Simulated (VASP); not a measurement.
# Sn2Ru (I4/mcm) in VASP: a series of runs

Runs on Sn2Ru. Level: r2SCAN. Tasks: single point.

Program: VASP 6.6.1. These are calculated values, not measurements. Logs are shortened: lines on timing, memory, paths and dates and some standing lists are left out, and cuts for length are marked.

**1. The cell of the first run**

It takes space group I4/mcm (No. 140, tetragonal). The conventional cell has a = 6.257 Å, b = 6.257 Å, c = 5.646 Å, α = 90.00°, β = 90.00°, γ = 90.00°. Sn (site symmetry m2m) has 4 Ru at 2.74 Å and 11 Sn at 2.87 to 3.48 Å within 3.6 Å. Ru (site symmetry 422) has 8 Sn at 2.74 Å and 2 Ru at 2.82 Å within 3.6 Å.

**2. Single point, r2SCAN**

File POSCAR:

```
Sn2Ru
1.0
   -3.1286837800      3.1286837800      2.8230386400
    3.1286837800     -3.1286837800      2.8230386400
    3.1286837800      3.1286837800     -2.8230386400
Sn Ru
4 2
Direct
    0.6621765915      0.1621765915      0.8243531829
    0.1621765915      0.3378234085      0.5000000000
    0.3378234085      0.8378234085      0.1756468171
    0.8378234085      0.6621765915      0.5000000000
    0.2500000000      0.2500000000      0.0000000000
    0.7500000000      0.7500000000      0.0000000000
```

File INCAR.step1:

```
SYSTEM = Sn2Ru
  PREC = Accurate
  ENCUT = 520
  ISMEAR = -1
  SIGMA = 0.1
  LREAL = .False.
  LASPH = .True.
  NELM = 100
  NBANDS = 51
  GGA = PE
  ALGO = Normal
  EDIFF = 1E-4
  LWAVE = .True.
  LCHARG = .False.
```

File INCAR.step2:

```
SYSTEM = Sn2Ru
  PREC = Accurate
  ENCUT = 520
  EDIFF = 1E-6
  ISMEAR = -1
  SIGMA = 0.1
  LREAL = .False.
  LASPH = .True.
  NELM = 100
  ALGO = Normal
  ISIF = 2
  LWAVE = .False.
  LCHARG = .False.
  METAGGA = R2SCAN
  LMIXTAU = .True.
  NBANDS = 51
  ISTART = 1
```

File KPOINTS:

```
regular mesh
0
Gamma
  8 8 8
  0 0 0
```

Potentials or basis: VASP PAW PBE potentials, release 64 (Sn_d, Ru_pv).

Started as:

```bash
> cat potpaw_PBE.64/Sn_d/POTCAR potpaw_PBE.64/Ru_pv/POTCAR > POTCAR
> cp INCAR.step1 INCAR
> mpirun -np 1 vasp_std > vasp.out
> cp INCAR.step2 INCAR
> mpirun -np 1 vasp_std > vasp.out
```

OUTCAR:

```text
SYSTEM = Sn2Ru
   PREC = Accurate
   ENCUT = 520
   EDIFF = 1E-6
   ISMEAR = -1
   LREAL = .False.
   LASPH = .True.
   NELM = 100
   ISIF = 2
   METAGGA = R2SCAN
   ISTART = 1

 ion  position               nearest neighbor table
   1  0.662  0.162  0.824-   5 2.74   6 2.74   5 2.74   6 2.74   3 2.87   3 3.22   3 3.22   4 3.32
                             2 3.32   2 3.32   4 3.32   4 3.48   2 3.48   2 3.48   4 3.48
   2  0.162  0.338  0.500-   6 2.74   5 2.74   5 2.74   6 2.74   4 2.87   4 3.22   4 3.22   1 3.32
                             3 3.32   3 3.32   1 3.32   1 3.48   3 3.48   1 3.48   3 3.48
   3  0.338  0.838  0.176-   5 2.74   6 2.74   5 2.74   6 2.74   1 2.87   1 3.22   1 3.22   4 3.32
                             2 3.32   4 3.32   2 3.32   4 3.48   2 3.48   4 3.48   2 3.48
   4  0.838  0.662  0.500-   5 2.74   6 2.74   6 2.74   5 2.74   2 2.87   2 3.22   2 3.22   3 3.32
                             1 3.32   1 3.32   3 3.32   3 3.48   1 3.48   1 3.48   3 3.48
   5  0.250  0.250  0.000-   3 2.74   1 2.74   2 2.74   2 2.74   4 2.74   4 2.74   3 2.74   1 2.74
                             6 2.82   6 2.82
   6  0.750  0.750  0.000-   3 2.74   1 2.74   4 2.74   4 2.74   2 2.74   2 2.74   1 2.74   3 2.74
                             5 2.82   5 2.82

  LATTYP: Found a body centered tetragonal cell.
 ALAT       =     6.2573675600
 C/A-ratio  =     0.9023087146

  Lattice vectors:

 A1 = (  -3.1286837800,   3.1286837800,   2.8230386400)
 A2 = (   3.1286837800,  -3.1286837800,   2.8230386400)
 A3 = (   3.1286837800,   3.1286837800,  -2.8230386400)

Analysis of symmetry for initial positions (statically):
=====================================================================
 Subroutine PRICEL returns:
 Original cell was already a primitive cell.

 Routine SETGRP: Setting up the symmetry group for a
 body centered tetragonal supercell.

 Subroutine GETGRP returns: Found 16 space group operations
 (whereof  8 operations were pure point group operations)
 out of a pool of 16 trial point group operations.

The static configuration has the point symmetry C_4h.
 The point group associated with its full space group is D_4h.

Analysis of symmetry for dynamics (positions and initial velocities):
=====================================================================
 Subroutine PRICEL returns:
 Original cell was already a primitive cell.

 Routine SETGRP: Setting up the symmetry group for a
 body centered tetragonal supercell.

 Subroutine GETGRP returns: Found 16 space group operations
 (whereof  8 operations were pure point group operations)
[... 114 lines left out ...]
   NSW    =      0    number of steps for IOM
   IBRION =     -1    ionic relax: 0-MD 1-quasi-New 2-CG
   NFREE  =      0    steps in history (QN), initial steepest desc. (CG)
   ISIF   =      2    stress and relaxation
   ISYM   =      2    0-nonsym 1-usesym 2-fastsym
   POTIM  = 0.5000    time-step for ionic-motion
   TEBEG  =    0.0;   TEEND  =   0.0 temperature during run
   PSTRESS=    0.0 pullay stress
   NELECT =      84.0000    total number of electrons
   NUPDOWN=      -1.0000    fix difference up-down
   EMIN   =  10.00;   EMAX   =-10.00  energy-range for DOS
   EFERMI =   0.00;   METHOD = LEGACY
   ISMEAR =    -1;   SIGMA  =   0.10  broadening in eV -4-tet -1-fermi 0-gaus
   EFERMI_NEDOS =   21; number of points for ismear=-14 and -15
   IALGO  =     38    algorithm
   IMIX   =      4    mixing-type and parameters
     AMIX     =   0.40;   BMIX     =  1.00
     AMIX_MAG =   1.60;   BMIX_MAG =  1.00
  volume/ion in A,a.u.               =      18.42       124.32
  Fermi-wavevector in a.u.,A,eV,Ry     =   1.493945  2.823146 30.366448  2.231871
  Thomas-Fermi vector in A             =   2.606281
   LORBIT       =      0    0 simple, 1 ext, 2 COOP (PROOUT), +10 PAW based schemes
   METAGGA = R2SCAN    functional components
   LHFCALC =     F    Hartree Fock is set to
   AEXX    =    0.0000 exact exchange contribution
   IVDW    =     0    specifies the selected vdW correction
   LEPSILON=     F    determine dielectric tensor
   LRPA    =     F    only Hartree local field effects (RPA)
 non-spin polarized calculation
  energy-cutoff  :      520.00
  volume of cell :      110.54
 maximum number of plane-waves:      2994
   NGX = 19   NGY = 19   NGZ = 19

 number of electron      83.9999956 magnetization

 Free energy of the ion-electron system (eV)
  ---------------------------------------------------
  ext. energy  EPLUGINS =         0.00000000
  ---------------------------------------------------
  free energy    TOTEN  =      -150.22432885 eV

  energy without entropy =     -150.11737521  energy(sigma->0) =     -150.17085203

 E-fermi :  11.5034     XC(G=0): -13.3346

 val. band max:       11.4990388767   @ k =  -0.1250   0.2500   0.1250
 cond. band min:      11.5294686406   @ k =   0.2500   0.1250  -0.0000
 fundamental gap:      0.0304297639
 Fermi energy:        11.5033922982

 k-point     1 :       0.0000    0.0000    0.0000
  band No.  band energies     occupation
      1     -32.2540      2.00000
      2     -31.9947      2.00000
      3     -31.9947      2.00000
      4     -31.9523      2.00000
      5     -31.9523      2.00000
      6     -31.8658      2.00000
[... 1285 lines left out ...]
     50      16.1400      0.00000
     51      17.7262      0.00000

 [... further k-points ...]

------------------------ aborting loop because EDIFF is reached ----------------------------------------

  FORCE on cell =-STRESS in cart. coord.  units (eV):
  Direction    XX          YY          ZZ          XY          YZ          ZX
  --------------------------------------------------------------------------------------
  -------------------------------------------------------------------------------------
  Total        6.9545182      6.9545182      6.7012300      0.0000000      0.0000000     -0.0000000
  in kB      100.8039326    100.8039326     97.1325853      0.0000000      0.0000000     -0.0000000
  external PRESSURE =      99.5801502 kB  Pullay stress =       0.0000000 kB

 VOLUME and BASIS-vectors are now :
 -----------------------------------------------------------------------------
  energy-cutoff  :      520.00
  volume of cell :      110.54
      direct lattice vectors                 reciprocal lattice vectors
    -3.128683780  3.128683780  2.823038640     0.000000000  0.159811613  0.177114118
     3.128683780 -3.128683780  2.823038640     0.159811613  0.000000000  0.177114118
     3.128683780  3.128683780 -2.823038640     0.159811613  0.159811613  0.000000000

 POSITION                                       TOTAL-FORCE (eV/Angst)
 -----------------------------------------------------------------------------------
      1.01480      4.14348      0.00000        -0.016275     -0.016275      0.000000
      2.11389      1.01480      0.00000         0.016275     -0.016275     -0.000000
      2.11389     -1.01480      2.82304         0.016275      0.016275      0.000000
      1.01480      2.11389      2.82304        -0.016275      0.016275     -0.000000
      0.00000      0.00000      1.41152        -0.000000     -0.000000     -0.000000
      0.00000      0.00000      4.23456        -0.000000     -0.000000     -0.000000
 -----------------------------------------------------------------------------------
    total drift:                                0.000000      0.000000     -0.000000

  FREE ENERGIE OF THE ION-ELECTRON SYSTEM (eV)
  ---------------------------------------------------
  free  energy   TOTEN  =      -150.2243288517 eV

  energy  without entropy=     -150.1173752076  energy(sigma->0) =     -150.17085203
```

Wall time 31 min (1 thread of Intel Xeon 8259CL, shared host); peak memory 0.43 GiB.

Results:

| Property | Result |
| --- | --- |
| Free energy | -150.2243 eV |
| Pressure | 10.0 GPa |
| Largest force | 0.023 eV/Å |
| Band gap on the k mesh | zero (bands 42 and 43 overlap by 0.99 eV) |

Forces in eV/Å, atoms in the order of the input:
```
Sn  -0.016 -0.016  0.000
Sn   0.016 -0.016  0.000
Sn   0.016  0.016  0.000
Sn  -0.016  0.016  0.000
Ru   0.000  0.000  0.000
Ru   0.000  0.000  0.000
```

Stress tensor (GPa, compression positive):
```
10.08  0.00  0.00
 0.00 10.08  0.00
 0.00  0.00  9.71
```

Levels at points of the mesh, in eV from the Fermi level:
```
           k point  band 39  band 40  band 41  band 42  band 43  band 44  band 45  band 46
(0.00, 0.00, 0.00)    -1.79    -1.28    -1.18    -0.69    -0.30    -0.30     1.81     1.86
(0.50, 0.00, 0.00)    -1.09    -1.09    -0.30    -0.30     1.05     1.05     2.81     2.81
(0.50, 0.50, 0.00)    -1.37    -1.11    -1.06    -0.69    -0.30     2.59     2.71     2.77
(0.50, 0.50, 0.50)    -0.75    -0.64    -0.64     0.16     1.82     1.83     3.34     3.34
```

Caveat: the cell stands under pressure; the PAW data sets were made with another functional, which shifts forces and pressure a little; spin-orbit coupling is left out, which moves the levels of the heavy elements.

**3. Single point, r2SCAN**

This run uses another cell than the first one, of 19.99 Å³/atom.

File POSCAR:

```
Sn2Ru
1.0
   -3.2150355300      3.2150355300      2.9009545700
    3.2150355300     -3.2150355300      2.9009545700
    3.2150355300      3.2150355300     -2.9009545700
Sn Ru
4 2
Direct
    0.6635903452      0.1635903452      0.8271806903
    0.1635903452      0.3364096548      0.5000000000
    0.3364096548      0.8364096548      0.1728193097
    0.8364096548      0.6635903452      0.5000000000
    0.2500000000      0.2500000000      0.0000000000
    0.7500000000      0.7500000000      0.0000000000
```

File INCAR.step1:

```
PREC = Accurate
ENCUT = 520
ISMEAR = -1
SIGMA = 0.1
LREAL = F
LASPH = T
NELM = 60
NBANDS = 51
GGA = PE
ALGO = Normal
EDIFF = 1E-4
LWAVE = T
LCHARG = F
```

File INCAR.step2:

```
PREC = Accurate
ENCUT = 520
EDIFF = 1E-6
ISMEAR = -1
SIGMA = 0.1
LREAL = F
LASPH = T
NELM = 60
ALGO = Normal
ISIF = 2
LWAVE = F
LCHARG = T
METAGGA = R2SCAN
LMIXTAU = T
LELF = T
LVHAR = T
NBANDS = 51
ISTART = 1
```

File KPOINTS:

```
regular mesh
0
Gamma
  8 8 8
```

Potentials or basis: VASP PAW PBE potentials, release 64 (Sn_d, Ru_pv).

Started as:

```bash
> cat potpaw_PBE.64/Sn_d/POTCAR potpaw_PBE.64/Ru_pv/POTCAR > POTCAR
> cp INCAR.step1 INCAR
> mpirun -np 1 vasp_std > vasp.out
> cp INCAR.step2 INCAR
> mpirun -np 1 vasp_std > vasp.out
```

OUTCAR:

```text
PREC = Accurate
   ENCUT = 520
   EDIFF = 1E-6
   ISMEAR = -1
   LREAL = F
   LASPH = T
   NELM = 60
   ISIF = 2
   METAGGA = R2SCAN
   ISTART = 1

 ion  position               nearest neighbor table
   1  0.664  0.164  0.827-   5 2.81   6 2.81   5 2.81   6 2.81   3 2.98   3 3.30   3 3.30   4 3.40
                             2 3.40   2 3.40   4 3.40   4 3.58   2 3.58   2 3.58   4 3.58
   2  0.164  0.336  0.500-   5 2.81   5 2.81   6 2.81   6 2.81   4 2.98   4 3.30   4 3.30   1 3.40
                             3 3.40   3 3.40   1 3.40   1 3.58   3 3.58   1 3.58   3 3.58
   3  0.336  0.836  0.173-   5 2.81   6 2.81   5 2.81   6 2.81   1 2.98   1 3.30   1 3.30   4 3.40
                             2 3.40   4 3.40   2 3.40   4 3.58   2 3.58   4 3.58   2 3.58
   4  0.836  0.664  0.500-   6 2.81   6 2.81   5 2.81   5 2.81   2 2.98   2 3.30   2 3.30   3 3.40
                             1 3.40   1 3.40   3 3.40   3 3.58   1 3.58   1 3.58   3 3.58
   5  0.250  0.250  0.000-   3 2.81   1 2.81   2 2.81   2 2.81   4 2.81   4 2.81   3 2.81   1 2.81
                             6 2.90   6 2.90
   6  0.750  0.750  0.000-   3 2.81   1 2.81   4 2.81   4 2.81   2 2.81   2 2.81   1 2.81   3 2.81
                             5 2.90   5 2.90

  LATTYP: Found a body centered tetragonal cell.
 ALAT       =     6.4300710600
 C/A-ratio  =     0.9023087126
[... 198 lines left out ...]
  band No.  band energies     occupation
      1     -33.3692      2.00000
      2     -33.1461      2.00000
      3     -33.1461      2.00000
      4     -33.1152      2.00000
      5     -33.1152      2.00000
      6     -33.0787      2.00000
[... 1285 lines left out ...]
     50      14.5900      0.00000
     51      15.9869      0.00000

 [... further k-points ...]

------------------------ aborting loop because EDIFF is reached ----------------------------------------

  FORCE on cell =-STRESS in cart. coord.  units (eV):
  Direction    XX          YY          ZZ          XY          YZ          ZX
  --------------------------------------------------------------------------------------
  -------------------------------------------------------------------------------------
  Total       -1.6792794     -1.6792794     -1.6674688      0.0000000      0.0000000      0.0000000
  in kB      -22.4316429    -22.4316429    -22.2738779      0.0000000      0.0000000      0.0000000
  external PRESSURE =     -22.3790546 kB  Pullay stress =       0.0000000 kB

 VOLUME and BASIS-vectors are now :
 -----------------------------------------------------------------------------
  energy-cutoff  :      520.00
  volume of cell :      119.94
      direct lattice vectors                 reciprocal lattice vectors
    -3.215035530  3.215035530  2.900954570     0.000000000  0.155519277  0.172357060
     3.215035530 -3.215035530  2.900954570     0.155519277  0.000000000  0.172357060
     3.215035530  3.215035530 -2.900954570     0.155519277  0.155519277  0.000000000

 POSITION                                       TOTAL-FORCE (eV/Angst)
 -----------------------------------------------------------------------------------
      1.05190      4.26693      0.00000        -0.014259     -0.014259     -0.000000
      2.16314      1.05190      0.00000         0.014259     -0.014259      0.000000
      2.16314     -1.05190      2.90095         0.014259      0.014259      0.000000
      1.05190      2.16314      2.90095        -0.014259      0.014259     -0.000000
      0.00000      0.00000      1.45048         0.000000      0.000000      0.000000
      0.00000      0.00000      4.35143        -0.000000      0.000000      0.000000
 -----------------------------------------------------------------------------------
    total drift:                                0.000000      0.000000      0.000000

  FREE ENERGIE OF THE ION-ELECTRON SYSTEM (eV)
  ---------------------------------------------------
  free  energy   TOTEN  =      -150.4272676293 eV

  energy  without entropy=     -150.3067696476  energy(sigma->0) =     -150.36701864
```

OSZICAR.step1:

```text
N       E                     dE             d eps       ncg     rms          rms(c)
DAV:   1     0.111216231314E+04    0.11122E+04   -0.42147E+04  6383   0.269E+03
DAV:   2     0.121640856062E+03   -0.99052E+03   -0.96951E+03  6018   0.750E+02
DAV:   3    -0.260540344263E+02   -0.14769E+03   -0.14293E+03  6310   0.234E+02
DAV:   4    -0.350432372768E+02   -0.89892E+01   -0.87779E+01  7118   0.595E+01
DAV:   5    -0.353261304914E+02   -0.28289E+00   -0.28233E+00  7514   0.109E+01    0.117E+01
DAV:   6    -0.347870206149E+02    0.53911E+00   -0.97169E-01  6816   0.716E+00    0.510E+00
DAV:   7    -0.346928371414E+02    0.94183E-01   -0.57998E-01  7280   0.478E+00    0.282E+00
DAV:   8    -0.346246320489E+02    0.68205E-01   -0.30327E-01  6415   0.319E+00    0.449E-01
DAV:   9    -0.346224942243E+02    0.21378E-02   -0.21670E-02  7561   0.103E+00    0.156E-01
DAV:  10    -0.346224902668E+02    0.39575E-05   -0.13143E-03  7028   0.216E-01    0.724E-02
DAV:  11    -0.346224542381E+02    0.36029E-04   -0.13525E-04  3787   0.943E-02
   1 F= -.34622454E+02 E0= -.34556813E+02  d E =-.131282E+00
```

Run time: 10 min. Hardware: 1 thread of AMD EPYC 9R45 (Zen 5), shared host; peak memory 0.41 GiB.

What came out:

- Free energy: -150.4273 eV
- Pressure: -2.2 GPa
- Largest force: 0.020 eV/Å
- Band gap on the k mesh: zero (bands 42 and 43 overlap by 0.91 eV)

Forces in eV/Å, atoms in the order of the input:
```
Sn  -0.014 -0.014  0.000
Sn   0.014 -0.014  0.000
Sn   0.014  0.014  0.000
Sn  -0.014  0.014  0.000
Ru   0.000  0.000  0.000
Ru   0.000  0.000  0.000
```

Caveat: the PAW data sets were made with another functional, which shifts forces and pressure a little; spin-orbit coupling is left out, which moves the levels of the heavy elements.

The gap in the log of VASP goes by the Fermi energy; the results here count the filled bands.